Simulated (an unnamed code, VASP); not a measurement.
## GaN in two plane-wave programs

One calculation is typed for both programs; each brings its own data sets. How far apart do they land? The cell is taken from a series of runs on this material, whose earlier steps may have relaxed, scaled, displaced or heated it; both programs get it as it stands.

Calculated with the unnamed code; plane waves, with VASP 6.6.1 beside it; LDA.

## Step 1: The starting structure

The structure is tetragonal, space group I-4m2 (No. 119). The conventional cell has a = 3.187 Å, b = 3.187 Å, c = 4.484 Å, α = 90.00°, β = 90.00°, γ = 90.00°. Nearest to Ga lie 4 N at 1.95 Å. Nearest to N lie 4 Ga at 1.95 Å. Farther neighbours and most contacts between anions are not listed.

## Step 2: unnamed code: single point, LDA

The unnamed code runs on its PAW soft_1 files.

A single point takes one fixed geometry, so differences don't come from the geometry; what else differs is listed under the comparison.

Input file input.yaml:

```yaml
crystal:
  lattice:
    - [0.0, 2.253501, 2.242233495]
    - [2.253501, 0.0, 2.242233495]
    - [2.253501, 2.253501, 0.0]
  atoms:
    - { symbol: Ga, position: [0.0, 0.0, 0.0] }
    - { symbol: "N", position: [0.25, 0.25, 0.25] }
kpoints:
  mp_grid: { grid: [8, 8, 8] }
hamiltonian:
  xc: lda
  pseudopotentials: { kind: paw, paw: { folder: soft_1 }, xc_functional: pbe }
scf:
  occupations: { method: gaussian, width: 0.01 }
  n_extra_bands: 8
output:
  forces: true
  stress: true
  eigenvalues: true
  eigenstates: { kpoints: [[0.0, 0.0, 0.0], [0.0, 0.0, 0.0]] }
  write_potential: true
  volumetric_format: npy
```

The run is started by

```console
$ dft run input.yaml --threads 4 --pin off --max-ram 9216MiB --backend cpu --events-out ev --progress --plain --runs-dir out
```

Numbers of over 12 decimals in the logs are rounded to 6 here.

Log:

```text
scf.n_extra_bands = 8 over 9 filled bands (N_el = 18.0): the run solves 17 bands
Engine: dft, aarch64-unknown-linux-gnu
Pseudopotentials: kind: paw
Pseudopotential: Ga, paw, valence charge 13, recommended cutoff 420 eV (normal), soft_1/Ga.paw
Pseudopotential: N, paw, valence charge 5, recommended cutoff 420 eV (normal), soft_1/N.paw
Functional definition: SPW92
  exchange = slater_x
  correlation = pw_c
Crystal: 2 atoms, lattice volume = 22.773 Å³
Basis set: ecut = 420 eV, 459 PW (Γ)
Bands: 17, of which v1, the nominal top of the filled ones, is band 9 counted from 1 (8 counted from 0)
Symmetry: 8 space group operations
Space group: I-4m2 (ITA 119), of the structure as read, at distance tolerance 2.8e-5 Å
k-points: 59 of 512 (time reversal used)
Non-local potential: Ga, projectors of the file, l = 0: 2, l = 1: 2, l = 2: 3, l = 3: 1
Non-local potential: N, projectors of the file, l = 0: 2, l = 1: 2, l = 2: 1
PAW form: soft (Blöchl's): semilocal exchange-correlation on the pseudo side does not see the compensation charge
PAW frozen core: Ga, regenerated for the run's functional, and the local potential with it (the file was generated under x = pbe(κ = 0.804, μ = 0.219515), c = pbe(β = 0.066725))
PAW frozen core: N, regenerated for the run's functional, and the local potential with it (the file was generated under x = pbe(κ = 0.804, μ = 0.219515), c = pbe(β = 0.066725))
PAW one-centre angular grid: Ga, 590 points (default); XC on 64 Gauss nodes
PAW one-centre angular grid: N, 110 points (default); XC on 64 Gauss nodes
Initial density: superposition of atomic densities (chi_scale 0.1, normalization cell, long waves kept (reshape's long-wave potential 0.00 eV rms))
Initial wavefunctions: pseudopotential atomic-orbital guess
Functional: x = slater, c = lda
SCF iter   1: F=—  HF=-4082.679507 eV  |F-HF|=—  |Δ(HF+E_count)|=         —  Δρ=1.03e-1  dr2=2.09e0  ethr=3.10e-3  ⟨swp⟩=4.9  Hψ=4752  notcnv=0
preconditioner: auto → none  [insulator: Δε(μ)=2.606 eV  Ē_g=24.669 eV  σ=0.010 eV  W_gap=1.00  n_scr=8 (ndim 8)  ℏωp=33.0 eV  f_vac=0.000  D(μ)=0.00/eV (n_scr^D=0)  ε∞_Penn≈2.8]
SCF iter   2: F=—  HF=-4082.167882 eV  |F-HF|=—  |Δ(HF+E_count)|=   5.12e-1  Δρ=3.82e-2  dr2=3.27e-1  ethr=3.10e-3  ⟨swp⟩=2.0  Hψ=1764  notcnv=0  defer=183
SCF iter   3: F=—  HF=-4082.084188 eV  |F-HF|=—  |Δ(HF+E_count)|=   8.37e-2  Δρ=9.28e-3  dr2=9.37e-3  ethr=1.81e-3  ⟨swp⟩=2.8  Hψ=1521  notcnv=0  defer=183
SCF iter   4: F=—  HF=-4082.075231 eV  |F-HF|=—  |Δ(HF+E_count)|=   8.96e-3  Δρ=2.20e-3  dr2=4.47e-4  ethr=5.20e-5  ⟨swp⟩=2.2  Hψ=1818  notcnv=0  defer=181
SCF iter   5: F=—  HF=-4082.075204 eV  |F-HF|=—  |Δ(HF+E_count)|=   2.62e-5  Δρ=2.74e-4  dr2=6.07e-6  ethr=2.48e-6  ⟨swp⟩=3.0  Hψ=1608  notcnv=0  defer=181
SCF iter   6: F=—  HF=-4082.075205 eV  |F-HF|=—  |Δ(HF+E_count)|=   6.05e-7  Δρ=2.54e-5  dr2=6.14e-8  ethr=5.56e-10  ⟨swp⟩=10.6  Hψ=6898  notcnv=0
SCF iter   7: F=-4082.075205 eV  HF=-4082.075205 eV  |F-HF|=9.87e-11  |Δ(HF+E_count)|=   7.63e-9  Δρ=1.81e-6  dr2=3.39e-10  ethr=3.41e-10  ⟨swp⟩=4.0  Hψ=4183  notcnv=0
SCF 1 converged in 7 iterations: F = -4082.075205 eV  dr2 = 3.39e-10
  greatest PAW one-centre occupation: 0.996 electrons in one spin orbital (limit 2), on the Ga atom at site 0 (counted from 0), in its partial waves of l = 2
NSCF: frozen V_eff on 2 k-points
SCF converged after 7 iterations
Free energy (F): -4082.075205 eV
Harris-Foulkes:  -4082.075205 eV  (|F-HF|=9.87e-11)
Internal energy: -4082.075205 eV  (E = F + TS)
E sigma→0 (E₀):  -4082.075205 eV
Fermi energy:    10.237051 eV
--- Per-component energies (eV) ---
  E_band       = -12.065394
  E_kinetic    = 240.527581
  E_local      = -1413.563078  (includes V_loc(G=0)·N_el)
  E_nonlocal   = -51.929768
  E_hartree    = 891.717449
  E_xc         = -121.387201
  E_vxc        = -130.850072  (∫ρ·V_xc dr)
  E_paw        = -2039.156084  (= ΣΔE_a)
  E_vpaw       = -439.685166  (= ΣTr[D̂ρ^β])
  E_aug_tail   = 0.000753  (compensation charges beyond the density's cutoff)
  E_ewald      = -1590.093383
  E_core_change = 1.808525  (= ΣΔE_core)
  E_smearing   = -0.000000  (= −TS)
  E_closure    = 0.000000  (closes the sum)
  Σ components = -4082.075205   (vs F -4082.075205, Δ=0.00e0)
--- Forces (eV/Å), atoms counted from 1 ---
  atom   1  Ga    -0.00000000     0.00000000     0.00000000
  atom   2  N     -0.00000000     0.00000000     0.00000000
  max |Σ_I F_I| component: 2.08e-16 eV/Å
--- Stress (GPa, compression-positive) ---
       -5.851108       0.000000       0.000000
        0.000000      -5.851108       0.000000
        0.000000       0.000000      -5.191384
  P = ⅓ Tr σ = -5.6312 GPa (-56.312 kbar)
--- Band table (eV; the first three rows and the last of 59) ---
  k-point 0: bands = [... 5 lower, -3.9228, 9.3372, 9.3372, 9.3606, 11.1135, 19.4921, 19.5059, 19.5059, ... 4 higher]
  k-point 1: bands = [... 5 lower, -3.9246, 7.8243, 9.1703, 9.1896, 12.2344, 18.7888, 19.7402, 19.7422, ... 4 higher]
  k-point 2: bands = [... 5 lower, -3.8454, 5.4688, 8.8007, 8.8280, 13.3865, 17.9857, 19.9497, 19.9887, ... 4 higher]
  k-point 58: bands = [... 5 lower, -2.0252, 3.1537, 6.5714, 6.5714, 12.5829, 15.7999, 20.9281, 23.1354, ... 4 higher]
```

The job ended after 1.1 s (4 threads of Arm Neoverse V2, shared host; peak memory 0.29 GiB).

The run ends at a pressure of -5.63 GPa.

## Step 3: VASP: single point, LDA

The same cell, functional (in two slightly different forms), mesh and smearing now go to VASP, with its own data sets.

Lines of VASP's logs that name or quote its potential files are left out.

Input file INCAR:

```
ALGO = Normal
EDIFF = 1E-7
ENCUT = 520
GGA = CA
ISIF = 2
ISMEAR = 0
LASPH = True
LCHARG = False
LREAL = False
LWAVE = False
NBANDS = 16
NELM = 80
PREC = Accurate
SIGMA = 0.01
```

Input file POSCAR:

```
GaN
1.0
    0.0000000000      2.2535010000      2.2422334950
    2.2535010000      0.0000000000      2.2422334950
    2.2535010000      2.2535010000      0.0000000000
Ga N
1 1
Direct
    0.0000000000      0.0000000000      0.0000000000
    0.2500000000      0.2500000000      0.2500000000
```

Input file KPOINTS:

```
k-points
0
Gamma
  8 8 8
```

The projector-augmented-wave data sets are Ga_d and N (LDA family, release 64).

The run is started by

```console
$ mpirun -np 1 vasp_std > vasp.out
```

Log:

```text
[banner, memory and clock lines left out]
POSCAR found type information on POSCAR GaN
 POSCAR found :  2 types and       2 ions
 LDA part: xc-table for (Slater(with rela. corr.)+CA(PZ))
 , standard interpolation
 POSCAR, INCAR and KPOINTS ok, starting setup
 FFT: planning ... GRIDC
 FFT: planning ... GRID_SOFT
 FFT: planning ... GRID
 WAVECAR not read
 entering main loop
N       E                     dE             d eps       ncg     rms          rms(c)
DAV:   1     0.813356710370E+02    0.81336E+02   -0.91780E+03  2072   0.200E+03
DAV:   2    -0.104324414181E+02   -0.91768E+02   -0.84912E+02  2168   0.328E+02
DAV:   3    -0.158987887209E+02   -0.54663E+01   -0.54499E+01  2136   0.674E+01
DAV:   4    -0.159563858334E+02   -0.57597E-01   -0.57587E-01  2464   0.736E+00
DAV:   5    -0.159571040746E+02   -0.71824E-03   -0.71824E-03  2184   0.764E-01    0.750E+00
DAV:   6    -0.139948448812E+02    0.19623E+01   -0.49759E+00  2832   0.403E+01    0.269E+00
DAV:   7    -0.139639507103E+02    0.30894E-01   -0.24414E-01  2056   0.608E+00    0.168E+00
DAV:   8    -0.139393625883E+02    0.24588E-01   -0.73301E-02  2336   0.270E+00    0.730E-01
DAV:   9    -0.139359558155E+02    0.34068E-02   -0.10581E-02  2440   0.208E+00    0.228E-01
DAV:  10    -0.139361097312E+02   -0.15392E-03   -0.13396E-03  2360   0.459E-01    0.112E-01
DAV:  11    -0.139360153300E+02    0.94401E-04   -0.25890E-04  2880   0.287E-01    0.224E-02
DAV:  12    -0.139360173861E+02   -0.20560E-05   -0.18106E-05  2112   0.395E-02    0.478E-03
DAV:  13    -0.139360172255E+02    0.16060E-06   -0.65471E-07  3032   0.144E-02    0.466E-03
DAV:  14    -0.139360172205E+02    0.49467E-08   -0.88547E-08  1376   0.260E-03
   1 F= -.13936017E+02 E0= -.13936017E+02  d E =-.282029E-70
```

From OUTCAR (step 3):

```text
 ion  position               nearest neighbor table
   1  0.000  0.000  0.000-   2 1.95   2 1.95   2 1.95   2 1.95
   2  0.250  0.250  0.250-   1 1.95   1 1.95   1 1.95   1 1.95

----------------------------------------------------------------------------------------

  volume of cell :      22.7733

  direct lattice vectors                    reciprocal lattice vectors
     0.000000000  2.253501000  2.242233495    -0.221876982  0.221876982  0.222991941
     2.253501000  0.000000000  2.242233495     0.221876982 -0.221876982  0.222991941
     2.253501000  2.253501000  0.000000000     0.221876982  0.221876982 -0.222991941

 Following reciprocal coordinates:
            Coordinates               Weight
  0.000000  0.000000  0.000000      1.000000
  0.125000  0.000000  0.000000      8.000000
  0.250000  0.000000  0.000000      8.000000
  0.375000 -0.000000  0.000000      8.000000
  0.500000  0.000000  0.000000      4.000000
  0.125000  0.125000  0.000000      2.000000
  0.250000  0.125000  0.000000      8.000000
  0.375000  0.125000  0.000000      8.000000
  0.500000  0.125000  0.000000      8.000000
 -0.375000  0.125000  0.000000      8.000000
 -0.250000  0.125000  0.000000      8.000000
 -0.125000  0.125000  0.000000      4.000000
  0.250000  0.250000  0.000000      2.000000
  0.375000  0.250000  0.000000      8.000000
  0.500000  0.250000  0.000000      8.000000
 -0.375000  0.250000  0.000000      8.000000
 -0.250000  0.250000  0.000000      4.000000
  0.375000  0.375000  0.000000      2.000000
  0.500000  0.375000  0.000000      8.000000
 -0.375000  0.375000  0.000000      4.000000
  0.500000  0.500000  0.000000      1.000000
  0.125000  0.000000  0.125000      4.000000
  0.250000  0.000000  0.125000     16.000000
  0.375000  0.000000  0.125000     16.000000
 [... further k-points ...]
   k-points           NKPTS =     59   k-points in BZ     NKDIM =     59   number of bands    NBANDS=     16
   number of dos      NEDOS =    301   number of ions     NIONS =      2
   total plane-waves  NPLWV =  13824
[...]
8       4.0537      2.00000
      9       4.8623      2.00000
     10       9.0081      0.00000
     11      13.9520      0.00000
     12      15.3599      0.00000
     13      15.7303      0.00000
     14      20.5238      0.00000
     15      21.3481      0.00000
     16      24.2997      0.00000

 k-point    13 :       0.2500    0.2500    0.0000
  band No.  band energies     occupation
      1     -10.0625      2.00000
      2      -8.3289      2.00000
      3      -8.3289      2.00000
      4      -8.3055      2.00000
      5      -8.1088      2.00000
      6      -7.9216      2.00000
      7       1.6854      2.00000
      8       3.5537      2.00000
      9       3.5537      2.00000
     10       9.6287      0.00000
     11      12.3087      0.00000
     12      16.6090      0.00000
     13      16.9127      0.00000
     14      16.9127      0.00000
     15      26.3903      0.00000
     16      27.2532      0.00000

 k-point    14 :       0.3750    0.2500    0.0000
  band No.  band energies     occupation
      1      -9.8777      2.00000
      2      -8.3374      2.00000
      3      -8.2823      2.00000
      4      -8.2644      2.00000
      5      -8.0926      2.00000
      6      -7.3657      2.00000
      7       0.3648      2.00000
      8       2.8521      2.00000
      9       3.1568      2.00000
     10       9.8619      0.00000
     11      12.2660      0.00000
     12      15.4558      0.00000
     13      17.2975      0.00000
     14      18.3492      0.00000
     15      26.5897      0.00000
     16      26.7069      0.00000

 k-point    15 :       0.5000    0.2500    0.0000
  band No.  band energies     occupation
      1      -9.7907      2.00000
      2      -8.3555      2.00000
      3      -8.2704      2.00000
      4      -8.2193      2.00000
      5      -8.0923      2.00000
      6      -6.5803      2.00000
      7      -0.9374      2.00000
      8       1.9367      2.00000
      9       3.1213      2.00000
     10      10.3507      0.00000
     11      12.6452      0.00000
     12      15.3126      0.00000
     13      17.1167      0.00000
     14      19.2569      0.00000
     15      26.1550      0.00000
     16      26.6332      0.00000

 [... further k-points ...]

------------------------ aborting loop because EDIFF is reached ----------------------------------------

  FORCE on cell =-STRESS in cart. coord.  units (eV):
  Direction    XX          YY          ZZ          XY          YZ          ZX
  --------------------------------------------------------------------------------------
  augment   125.03790   125.03790   125.02752    -0.00002    -0.00002    -0.00002
  -------------------------------------------------------------------------------------
  Total       -0.6900471     -0.6900471     -0.5972202      0.0000000      0.0000000      0.0000000
  in kB      -48.5470616    -48.5470616    -42.0163863      0.0000000      0.0000000      0.0000000
  external PRESSURE =     -46.3701698 kB  Pullay stress =       0.0000000 kB

 VOLUME and BASIS-vectors are now :
 -----------------------------------------------------------------------------
  energy-cutoff  :      520.00
  volume of cell :       22.77
      direct lattice vectors                 reciprocal lattice vectors
     0.000000000  2.253501000  2.242233495    -0.221876982  0.221876982  0.222991941
     2.253501000  0.000000000  2.242233495     0.221876982 -0.221876982  0.222991941
     2.253501000  2.253501000  0.000000000     0.221876982  0.221876982 -0.222991941

 POSITION                                       TOTAL-FORCE (eV/Angst)
 -----------------------------------------------------------------------------------
      0.00000      0.00000      0.00000         0.000000      0.000000      0.000000
      1.12675      1.12675      1.12112        -0.000000     -0.000000     -0.000000
 -----------------------------------------------------------------------------------
    total drift:                                0.000002      0.000002      0.000002

  FREE ENERGIE OF THE ION-ELECTRON SYSTEM (eV)
  ---------------------------------------------------
  free  energy   TOTEN  =       -13.9360172205 eV

  energy  without entropy=      -13.9360172205  energy(sigma->0) =      -13.93601722

[... 9 further parts left out ...]
```

The run ends at a pressure of -4.64 GPa.

## Step 4: Side by side

Known differences besides the potentials themselves: the two LDA forms differ slightly; the cutoff is 420 eV in the unnamed code and 520 eV in VASP; VASP's log shows a relativistic correction to its local exchange, the unnamed code's none. Total energies have different zeros and are not compared.

Both answers:

| quantity | unnamed code | VASP | difference |
| --- | --- | --- | --- |
| pressure (GPa) | -5.63 | -4.64 | -0.99 |
| gap on the k mesh (eV) | 1.753 | 1.764 | -0.011 |

A gap on the mesh is an upper bound, since the band edges may lie between its points.

## Step 5: Results

```yaml
difference_in_gap_on_the_k_mesh_single_point_lda: -0.011 eV
difference_in_pressure_single_point_lda: -0.99 GPa
```

What this shows: The difference in pressure is -0.99 GPa (single point, LDA), at about the 1 GPa picked in this series as the mark of a large difference. How closely two codes agree says nothing of how well the functional describes the real material.

[Lines on the potential files, build, host, timing and source positions are cut from VASP's logs without a mark.]

[Logs are printed without paths, hosts, clocks, repeated set-up lines and the standing remarks that a program may print on its own settings, such as how far it seeks lower states.]

[Hosts, paths, dates, database ids (printed as entryN), source tags and the programs' standing remarks are cut or masked in the printed files.]

[VASP runs that did not converge can be left out without a line of their own.]
